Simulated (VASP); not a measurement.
# CuPd (P1) in VASP: single point with r2SCAN

Aim: the single point of CuPd with r2SCAN.

Everything below comes from runs of VASP 6.6.1. Logs are shortened: lines on timing, memory, paths and dates and some standing lists are left out, and cuts for length are marked.

## 1. The cell of the first run

The typed cell holds 2 atoms: a = 2.704 Å, b = 2.738 Å, c = 4.304 Å, α = 90.80°, β = 90.14°, γ = 113.79°.

## 2. Single point, r2SCAN

Contents of POSCAR:

```
CuPd
1.0
    2.7039640000      0.0000000000      0.0000000000
   -1.1046870812      2.5057789625      0.0000000000
   -0.0107078228     -0.0705498888      4.3038614853
Cu Pd
1 1
Direct
    0.0154000000      0.9788300000      0.9785300000
    0.4938400000      0.5080700000      0.5375200000
```

Contents of INCAR.step1:

```
SYSTEM = CuPd
PREC = Accurate
ENCUT = 520
ISMEAR = 1
SIGMA = 0.3
LREAL = .False.
LASPH = .True.
NELM = 80
NBANDS = 18
GGA = PE
ALGO = Normal
EDIFF = 1E-4
LWAVE = .True.
LCHARG = .False.
```

Contents of INCAR.step2:

```
SYSTEM = CuPd
PREC = Accurate
ENCUT = 520
EDIFF = 1E-7
ISMEAR = 1
SIGMA = 0.3
LREAL = .False.
LASPH = .True.
NELM = 80
ALGO = Normal
ISIF = 2
LWAVE = .False.
LCHARG = .False.
METAGGA = R2SCAN
LMIXTAU = .True.
NBANDS = 18
ISTART = 1
```

Contents of KPOINTS:

```
Automatic mesh
0
Gamma
  8 8 5
  0 0 0
```

Potentials or basis: VASP PAW PBE potentials, release 64 (Cu, Pd).

On the command line:

```bash
cat potpaw_PBE.64/Cu/POTCAR potpaw_PBE.64/Pd/POTCAR > POTCAR
cp INCAR.step1 INCAR
mpirun -np 1 vasp_std > vasp.out
cp INCAR.step2 INCAR
mpirun -np 1 vasp_std > vasp.out
```

OUTCAR:

```text
SYSTEM = CuPd
   PREC = Accurate
   ENCUT = 520
   EDIFF = 1E-7
   ISMEAR = 1
   LREAL = .False.
   LASPH = .True.
   NELM = 80
   ISIF = 2
   METAGGA = R2SCAN
   ISTART = 1

 ion  position               nearest neighbor table
   1  0.015  0.979  0.979-   2 2.39   2 2.44   2 2.82   2 2.84   2 2.87   2 3.07
   2  0.494  0.508  0.538-   1 2.39   1 2.44   1 2.82   1 2.84   1 2.87   1 3.07

  LATTYP: Found a triclinic cell.
 ALAT       =     2.9726444241
 B/A-ratio  =     0.9096156870
 C/A-ratio  =     1.4480214872
 COS(alpha) =     0.0024876152
 COS(beta)  =     0.0151541996
 COS(gamma) =     0.5379980552

  Lattice vectors:

 A1 = (   1.5992769188,   2.5057789625,   0.0000000000)
 A2 = (   2.7039640000,   0.0000000000,   0.0000000000)
 A3 = (   0.0107078228,   0.0705498888,  -4.3038614853)

Analysis of symmetry for initial positions (statically):
=====================================================================
 Subroutine PRICEL returns:
 Original cell was already a primitive cell.

 Routine SETGRP: Setting up the symmetry group for a
 triclinic supercell.

 Subroutine GETGRP returns: Found  1 space group operations
 (whereof  1 operations were pure point group operations)
 out of a pool of  2 trial point group operations.

The static configuration has the point symmetry C_1 .

Analysis of symmetry for dynamics (positions and initial velocities):
=====================================================================
 Subroutine PRICEL returns:
 Original cell was already a primitive cell.

 Routine SETGRP: Setting up the symmetry group for a
 triclinic supercell.

 Subroutine GETGRP returns: Found  1 space group operations
 (whereof  1 operations were pure point group operations)
 out of a pool of  2 trial point group operations.

The dynamic configuration has the point symmetry C_1 .

 Subroutine INISYM returns: Found  1 space group operations
 (whereof  1 operations are pure point group operations),
 and found     1 'primitive' translations

----------------------------------------------------------------------------------------

                                     Primitive cell

  volume of cell :      29.1610

  direct lattice vectors                    reciprocal lattice vectors
     2.703964000  0.000000000  0.000000000     0.369827409  0.163040542  0.003592713
    -1.104687081  2.505778962  0.000000000     0.000000000  0.399077498  0.006541770
    -0.010707823 -0.070549889  4.303861485     0.000000000  0.000000000  0.232349485

  length of vectors
     2.703964000  2.738478000  4.304453000     0.404187380  0.399131112  0.232349485

  position of ions in fractional coordinates (direct lattice)
     0.015400000  0.978830000  0.978530000
     0.493840000  0.508070000  0.537520000

  ion indices of the primitive-cell ions
   primitive index   ion index
                 1           1
                 2           2

----------------------------------------------------------------------------------------

 KPOINTS: Automatic mesh

Automatic generation of k-mesh.
 Grid dimensions read from file:
 generate k-points for:    8    8    5

 Generating k-lattice:

  Cartesian coordinates                     Fractional coordinates (reciprocal lattice)
     0.046228426  0.020380068  0.000449089     0.125000000  0.000000000  0.000000000
     0.000000000  0.049884687  0.000817721     0.000000000  0.125000000 -0.000000000
     0.000000000  0.000000000  0.046469897     0.000000000  0.000000000  0.200000000

  Length of vectors
     0.050523423  0.049891389  0.046469897

  Shift w.r.t. Gamma in fractional coordinates (k-lattice)
     0.000000000  0.000000000  0.000000000

 Subroutine IBZKPT returns following result:
 ===========================================

 Found    162 irreducible k-points:

 Following reciprocal coordinates:
            Coordinates               Weight
  0.000000  0.000000  0.000000      1.000000
  0.125000  0.000000  0.000000      2.000000
  0.250000  0.000000  0.000000      2.000000
  0.375000  0.000000  0.000000      2.000000
  0.500000  0.000000  0.000000      1.000000
  0.000000  0.125000  0.000000      2.000000
[... 16 lines left out ...]
  0.125000  0.375000 -0.000000      2.000000
  0.250000  0.375000  0.000000      2.000000
 [... further k-points ...]
   k-points           NKPTS =    162   k-points in BZ     NKDIM =    162   number of bands    NBANDS=     18
   number of dos      NEDOS =    301   number of ions     NIONS =      2
   total plane-waves  NPLWV =  12800
   dimension x,y,z NGX =    20 NGY =   20 NGZ =   32
   dimension x,y,z NGXF=    40 NGYF=   40 NGZF=   64
   ions per type =               1   1
   NGX,Y,Z   is equivalent  to a cutoff of  12.30, 12.14, 12.36 a.u.
   NGXF,Y,Z  is equivalent  to a cutoff of  24.59, 24.28, 24.72 a.u.
 SYSTEM =  CuPd
   PREC   = accura    normal or accurate (medium, high low for compatibility)
   ISTART =      1    job   : 0-new  1-cont  2-samecut
   ICHARG =      0    charge: 1-file 2-atom 10-const
   ISPIN  =      1    spin polarized calculation?
   LNONCOLLINEAR =      F non collinear calculations
   LSORBIT =      F    spin-orbit coupling
   LASPH  =      T    aspherical Exc in radial PAW
   ENCUT  =  520.0 eV  38.22 Ry    6.18 a.u.   5.03  5.09  8.00*2*pi/ulx,y,z
   NELM   =     80;   NELMIN=  2; NELMDL=  0     # of ELM steps
   EDIFF  = 0.1E-06   stopping-criterion for ELM
   LREAL  =      F    real-space projection
   EDIFFG = 0.1E-05   stopping-criterion for IOM
   NSW    =      0    number of steps for IOM
   IBRION =     -1    ionic relax: 0-MD 1-quasi-New 2-CG
   NFREE  =      0    steps in history (QN), initial steepest desc. (CG)
   ISIF   =      2    stress and relaxation
   ISYM   =      2    0-nonsym 1-usesym 2-fastsym
   POTIM  = 0.5000    time-step for ionic-motion
   TEBEG  =    0.0;   TEEND  =   0.0 temperature during run
   PSTRESS=    0.0 pullay stress
   NELECT =      21.0000    total number of electrons
   NUPDOWN=      -1.0000    fix difference up-down
   EMIN   =  10.00;   EMAX   =-10.00  energy-range for DOS
   EFERMI =   0.00;   METHOD = LEGACY
   ISMEAR =     1;   SIGMA  =   0.30  broadening in eV -4-tet -1-fermi 0-gaus
   EFERMI_NEDOS =   21; number of points for ismear=-14 and -15
   IALGO  =     38    algorithm
   IMIX   =      4    mixing-type and parameters
     AMIX     =   0.40;   BMIX     =  1.00
     AMIX_MAG =   1.60;   BMIX_MAG =  1.00
  volume/ion in A,a.u.               =      14.58        98.39
  Fermi-wavevector in a.u.,A,eV,Ry     =   1.467396  2.772976 29.296752  2.153251
  Thomas-Fermi vector in A             =   2.583019
   LORBIT       =      0    0 simple, 1 ext, 2 COOP (PROOUT), +10 PAW based schemes
   METAGGA = R2SCAN    functional components
   LHFCALC =     F    Hartree Fock is set to
   AEXX    =    0.0000 exact exchange contribution
   IVDW    =     0    specifies the selected vdW correction
   LEPSILON=     F    determine dielectric tensor
   LRPA    =     F    only Hartree local field effects (RPA)
 non-spin polarized calculation
 Methfessel and Paxton  Order N= 1 SIGMA  =   0.30
  energy-cutoff  :      520.00
  volume of cell :       29.16
 maximum number of plane-waves:       803
   NGX = 11   NGY = 11   NGZ = 17

 number of electron      20.9999996 magnetization

 Free energy of the ion-electron system (eV)
  ---------------------------------------------------
  ext. energy  EPLUGINS =         0.00000000
  ---------------------------------------------------
  free energy    TOTEN  =       -33.54872076 eV

  energy without entropy =      -33.55498176  energy(sigma->0) =      -33.55080776

 E-fermi :   7.1958     XC(G=0): -13.2218

 val. band max:        7.1931495181   @ k =  -0.2500   0.3750   0.2000
 cond. band min:       7.1962938307   @ k =   0.0000   0.5000   0.4000
 fundamental gap:      0.0031443126
 Fermi energy:         7.1958047217

 k-point     1 :       0.0000    0.0000    0.0000
  band No.  band energies     occupation
      1      -0.2659      2.00000
      2       2.4681      2.00000
      3       3.8632      2.00000
      4       4.4157      2.00000
      5       4.5644      2.00000
      6       5.1299      2.00000
[... 10 lines left out ...]
     17      29.3100      0.00000
     18      30.0299      0.00000

 k-point     2 :       0.1250    0.0000    0.0000
  band No.  band energies     occupation
      1       0.1703      2.00000
      2       2.7613      2.00000
      3       3.8816      2.00000
      4       4.3777      2.00000
      5       4.6193      2.00000
      6       5.1319      2.00000
[... 10 lines left out ...]
     17      28.4834      0.00000
     18      29.7434      0.00000

 k-point     3 :       0.2500    0.0000    0.0000
  band No.  band energies     occupation
      1       1.3421      2.00000
      2       3.2478      2.00000
      3       3.8563      2.00000
      4       4.2126      2.00000
      5       4.5953      2.00000
      6       4.9458      2.00000
[... 10 lines left out ...]
     17      25.6530      0.00000
     18      27.0980      0.00000

 k-point     4 :       0.3750    0.0000    0.0000
  band No.  band energies     occupation
      1       2.5293      2.00000
      2       3.2519      2.00000
      3       3.6723      2.00000
      4       4.4145      2.00000
      5       4.6523      2.00000
      6       4.7546      2.00000
[... 375 lines left out ...]
      4       4.3920      2.00000
      5       4.6353      2.00000
      6       4.7347      2.00000
[... 10 lines left out ...]
     17      23.3540      0.00000
     18      24.8936      0.00000

 k-point    23 :       0.1250    0.3750   -0.0000
  band No.  band energies     occupation
      1       2.9167      2.00000
      2       3.3250      2.00000
      3       3.8053      2.00000
      4       4.3350      2.00000
      5       4.8033      2.00000
      6       4.8315      2.00000
[... 10 lines left out ...]
     17      21.2286      0.00000
     18      26.6342      0.00000

 k-point    24 :       0.2500    0.3750    0.0000
  band No.  band energies     occupation
      1       3.3719      2.00000
      2       3.5144      2.00000
      3       3.8494      2.00000
      4       3.9731      2.00000
      5       4.5326      2.00000
      6       5.0846      2.00000
[... 10 lines left out ...]
     17      20.5398      0.00000
     18      23.9836      0.00000

 [... further k-points ...]
[... 5 lines left out ...]
  --------------------------------------------------------------------------------------
  -------------------------------------------------------------------------------------
  Total       -1.1777962     -1.1600344     -0.1997566      0.5263340      0.2691083      0.3027962
  in kB      -64.7110972    -63.7352199    -10.9751307     28.9181198     14.7854893     16.6363893
  external PRESSURE =     -46.4738159 kB  Pullay stress =       0.0000000 kB

 VOLUME and BASIS-vectors are now :
 -----------------------------------------------------------------------------
  energy-cutoff  :      520.00
  volume of cell :       29.16
      direct lattice vectors                 reciprocal lattice vectors
     2.703964000  0.000000000  0.000000000     0.369827409  0.163040542  0.003592713
    -1.104687081  2.505778962  0.000000000     0.000000000  0.399077498  0.006541770
    -0.010707823 -0.070549889  4.303861485     0.000000000  0.000000000  0.232349485

 POSITION                                       TOTAL-FORCE (eV/Angst)
 -----------------------------------------------------------------------------------
     -1.05014      2.38370      4.21146         0.155468      0.091429      1.738054
      0.76831      1.23519      2.31341        -0.155468     -0.091429     -1.738054
 -----------------------------------------------------------------------------------
    total drift:                                0.007572     -0.003247      0.011074

  FREE ENERGIE OF THE ION-ELECTRON SYSTEM (eV)
  ---------------------------------------------------
  free  energy   TOTEN  =       -33.5487207640 eV

  energy  without entropy=      -33.5549817649  energy(sigma->0) =      -33.55080776
```

Run time: 1.9 min. Hardware: 1 thread of Intel Xeon 6975P-C (Granite Rapids), shared host; peak memory 0.2 GiB.

Results:

```yaml
Free_energy: -33.5487 eV
Pressure: -4.6 GPa
Largest_force: 1.747 eV/Å
```

Forces in eV/Å, atoms in the order of the input:
```
Cu   0.155  0.091  1.738
Pd  -0.155 -0.091 -1.738
```

Caveat: the PAW data sets were made with another functional, which shifts forces and pressure a little.
